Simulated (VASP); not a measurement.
# LuNiC2: the relaxed cell at several levels, part 8 of 8

How close do the usual functionals, with and without dispersion, come to the cell of LuNiC2? The start is a computed cell from the Materials Project.

VASP 6.6.1, plane waves and PAW; the level of theory is named at each step.

Still holding for the runs below: The data set Lu_3 holds the 4f electrons frozen in the core, so no f bands or f moments appear. This run allows spin, but its moments start at zero, where symmetry between the spins tends to hold them, although Ni can carry a moment. Its electron count is odd, so without a moment it is a metal by construction. The k-mesh is coarse for a metal.

So far. Step 12 (Relaxation with SCAN): It ends at 11.23 Å³/atom, -1.1 % from the start, with -0.01 GPa left. The conventional cell has a = 3.424, b = 4.437 and c = 5.913 Å. Step 13 (Relaxation with r2SCAN + D4): It ends at 11.26 Å³/atom, -0.8 % from the start, with -0.03 GPa left. The conventional cell has a = 3.425, b = 4.457 and c = 5.903 Å. Against plain r2SCAN, the dispersion term moves a by -0.5 %, b by -0.1 % and c by -0.3 %.

## Step 14: Relaxation with AM05

This step: AM05, zero-moment start, 4f electrons in the core; plane waves and PAW (Lu_3, Ni, C) (VASP 6.6.1).

AM05 is built from the electron gas and the surface model, and does well on lattice constants.

INCAR reads:

```
SYSTEM = LuNiC2
PREC = Accurate
ENCUT = 560
EDIFF = 1E-06
NELM = 100
ISMEAR = -1
SIGMA = 0.05
LREAL = .FALSE.
ALGO = Normal
GGA = AM
NBANDS = 21
ISPIN = 2
MAGMOM = -0 -0 0 0
LASPH = .TRUE.
LMAXMIX = 4
LORBIT = 11
LWAVE = .FALSE.
LCHARG = .FALSE.
KPAR = 8
IBRION = 2
NSW = 60
ISIF = 3
EDIFFG = -0.01
```

POSCAR reads:

```
LuNiC2
1.0
    3.4477031900      0.0000000000      0.0000000000
    0.0000000000      2.2283648400      2.9569991500
    0.0000000000     -2.2283648400      2.9569991500
Lu Ni C
1 1 2
Direct
    0.0000000000      0.9982328700      0.9982328700
    0.5000000000      0.3889052300      0.3889052300
    0.5000000000      0.8530720600      0.5447908500
    0.5000000000      0.5447908500      0.8530720600
```

KPOINTS reads:

```
Automatic mesh
0
Gamma
7 6 6
0 0 0
```

Potentials, in the order of the species: Lu_3, Ni and C (PBE family, release 64).

Started as:

```sh
> mpirun -np 8 vasp_std
```

Log:

```text
[... set-up lines as in an earlier step ...]
 entering main loop
       N       E                     dE             d eps       ncg     rms          rms(c)
DAV:   1     0.135604650908E+03    0.13560E+03   -0.12653E+04  6464   0.160E+03
DAV:   2    -0.247913294514E+02   -0.16040E+03   -0.15263E+03  7022   0.541E+02
DAV:   3    -0.365239774901E+02   -0.11733E+02   -0.11478E+02  7291   0.117E+02
DAV:   4    -0.368092350929E+02   -0.28526E+00   -0.28402E+00  6561   0.132E+01
[...]
DAV:  14    -0.310878230946E+02    0.15079E-04   -0.52332E-05  7743   0.862E-02    0.269E-02
DAV:  15    -0.310878206863E+02    0.24083E-05   -0.68921E-06  5432   0.321E-02    0.664E-03
DAV:  16    -0.310878206846E+02    0.16580E-08   -0.28564E-06  4895   0.136E-02
   1 F= -.31087821E+02 E0= -.31084338E+02  d E =-.310878E+02  mag=    -0.0000
[... from here on, the cycles between the ionic steps are left out ...]
   2 F= -.31095558E+02 E0= -.31092300E+02  d E =-.773715E-02  mag=     0.0000
   3 F= -.31100655E+02 E0= -.31097320E+02  d E =-.128339E-01  mag=     0.0000
   4 F= -.31102468E+02 E0= -.31099090E+02  d E =-.181366E-02  mag=     0.0000
   5 F= -.31102498E+02 E0= -.31099126E+02  d E =-.184305E-02  mag=    -0.0000
   6 F= -.31101110E+02 E0= -.31097624E+02  d E =0.138793E-02  mag=    -0.0000
   7 F= -.31102924E+02 E0= -.31099520E+02  d E =-.426082E-03  mag=     0.0000
   8 F= -.31102924E+02 E0= -.31099519E+02  d E =-.426111E-03  mag=    -0.0000
   9 F= -.31102971E+02 E0= -.31099572E+02  d E =-.470175E-04  mag=    -0.0000
 trial-energy change:   -0.000047  1 .order   -0.000056   -0.000161    0.000049
 step:   0.5550(harm=  0.5966)  dis= 0.00058  next Energy=   -31.102978 (dE=-0.542E-04)
 reached required accuracy - stopping structural energy minimisation
```

Wall time 64 s (8 MPI ranks of AMD EPYC 9R45, shared host); peak memory 2.1 GiB.

From OUTCAR (step 14):

```text
  Total       -0.0208096     -0.0063611     -0.0385783      0.0000000      0.0000000      0.0000000
  in kB       -0.7510643     -0.2295852     -1.3923790      0.0000000      0.0000000      0.0000000
  external PRESSURE =      -0.7910095 kB  Pullay stress =       0.0000000 kB

 POSITION                                       TOTAL-FORCE (eV/Angst)
 -----------------------------------------------------------------------------------
      0.00000      0.00000      5.85436         0.000000      0.000000      0.005673
      1.69765      0.00000      2.27709         0.000000      0.000000      0.004826
      1.69765      0.68889      4.10138         0.000000      0.007136     -0.005249
      1.69765     -0.68889      4.10138         0.000000     -0.007136     -0.005249
 -----------------------------------------------------------------------------------
    total drift:                                0.000000      0.000000     -0.001675

  FREE ENERGIE OF THE ION-ELECTRON SYSTEM (eV)
  ---------------------------------------------------
  free  energy   TOTEN  =       -31.1029708085 eV

  energy  without entropy=      -31.0961738383  energy(sigma->0) =      -31.09957232

 magnetization (x)
# of ion       s       p       d       tot
------------------------------------------
    1       -0.000  -0.000   0.000  -0.000
    2        0.000   0.000  -0.000   0.000
    3       -0.000  -0.000   0.000  -0.000
    4       -0.000  -0.000   0.000  -0.000
--------------------------------------------------
tot          0.000  -0.000  -0.000   0.000

[... 2 parts as in an earlier step ...]

[... 2 further parts left out ...]
[key lines of the parts left out:]
E-fermi :   7.0422
```

It ends at 11.10 Å³/atom, -2.3 % from the start, with -0.08 GPa left. The conventional cell has a = 3.395, b = 4.458 and c = 5.865 Å.

## Step 15: The cells as a table

This step: relaxed cells at several levels; plane waves and PAW (VASP 6.6.1).

No new run; the numbers come from the runs before.

Lengths are those of the conventional cell; cost is the wall time of each run, as given at its step, times its ranks, without the set-up around it. Results by level, by row:

```csv
level,volume (Å³/atom),change from the start (%),a (Å),b (Å),c (Å),cost (core minutes)
LDA,10.86,-4.4,3.366,4.43,5.825,8.93
PBEsol,11.12,-2.1,3.399,4.459,5.871,8.13
r2SCAN,11.37,0.1,3.443,4.463,5.918,24.1
r2SCAN + rVV10,11.27,-0.8,3.425,4.458,5.905,45.3
optB88-vdW,11.51,1.3,3.438,4.488,5.968,27.7
SCAN,11.23,-1.1,3.424,4.437,5.913,45.7
r2SCAN + D4,11.26,-0.8,3.425,4.457,5.903,29.1
AM05,11.1,-2.3,3.395,4.458,5.865,8.53
```

## Step 16: What came out

```
volume, LDA            : 10.86 Å³/atom
volume, PBEsol         : 11.12 Å³/atom
volume, r2SCAN         : 11.37 Å³/atom
volume, r2SCAN + rVV10 : 11.27 Å³/atom
volume, optB88-vdW     : 11.51 Å³/atom
volume, SCAN           : 11.23 Å³/atom
volume, r2SCAN + D4    : 11.26 Å³/atom
volume, AM05           : 11.10 Å³/atom
```

In words: For LuNiC2 the levels give volumes between 10.86 Å³/atom (LDA) and 11.51 Å³/atom (optB88-vdW), a spread of 6.0 %, while the cost of the finished runs spans a factor of 5.6. At LDA + U the magnetic starts gave no state below the non-magnetic one; other levels were not tested for magnetism. Within 1 % of experiment on every length: optB88-vdW. The nearest is optB88-vdW. Thermal and zero-point expansion, often some tenths of a per cent in length, bear on this order: with the measured lengths lowered by an assumed 0.4 % the nearest is still optB88-vdW. The costs hold the number of ionic steps as well as the price of the functional. The closing table has room for seven levels; AM05 stands in the table of levels alone. Adding rVV10 to r2SCAN changes the volume by -0.9 % (a by -0.5 %, b by -0.1 % and c by -0.2 %). Adding D4 to r2SCAN changes the volume by -0.9 % (a by -0.5 %, b by -0.1 % and c by -0.3 %). Pairwise corrections of the D and TS kind ignore the screening in a metal, so they may overbind here. Within 0.02 Å all end in space group Amm2; the runs can't lower the symmetry of the start. The k-sampling is coarse for a metal, so the Fermi level, pressures and the shape of the cell carry errors. Each is a single relaxation on the plane waves of the start cell, so larger changes of volume carry a basis-set error that was not tested here.

Comparison with the measured values:

```
              quantity  measured             LDA          PBEsol          r2SCAN  r2SCAN + rVV10      optB88-vdW            SCAN     r2SCAN + D4
lattice constant a (Å)    3.4506  3.366 (-2.4 %)  3.399 (-1.5 %)  3.443 (-0.2 %)  3.425 (-0.8 %)  3.438 (-0.4 %)  3.424 (-0.8 %)  3.425 (-0.7 %)
lattice constant b (Å)    4.4787  4.430 (-1.1 %)  4.459 (-0.4 %)  4.463 (-0.4 %)  4.458 (-0.5 %)  4.488 (+0.2 %)  4.437 (-0.9 %)  4.457 (-0.5 %)
lattice constant c (Å)    5.9857  5.825 (-2.7 %)  5.871 (-1.9 %)  5.918 (-1.1 %)  5.905 (-1.3 %)  5.968 (-0.3 %)  5.913 (-1.2 %)  5.903 (-1.4 %)
```

Measured values from arxiv:1802.02061 (2018).

**Verdict.** For the lattice constant a, of the levels listed nearest comes r2SCAN (-0.2 %) and farthest LDA (-2.4 %). For the lattice constant b, of the levels listed nearest comes optB88-vdW (+0.2 %) and farthest LDA (-1.1 %). For the lattice constant c, of the levels listed nearest comes optB88-vdW (-0.3 %) and farthest LDA (-2.7 %). The magnetic state of these runs (no moments) need not be that of the sample, so the match is not graded. Zero-point motion and thermal expansion (measured at up to 298 K) are not in the computed lattice constants.

[Lines on the potential files, build, host, timing and source positions are cut from VASP's logs without a mark.]

[Logs are printed without paths, hosts, clocks, repeated set-up lines and the standing remarks that a program may print on its own settings, such as how far it seeks lower states.]

[Hosts, paths, dates, database ids (printed as entryN), source tags and the programs' standing remarks are cut or masked in the printed files.]

[A measured line is paired with the nearest computed mode of its activity, which favours agreement.]

[In band tables of VASP the shares of atoms and orbitals are scaled to a sum of 1 inside the atoms' spheres.]
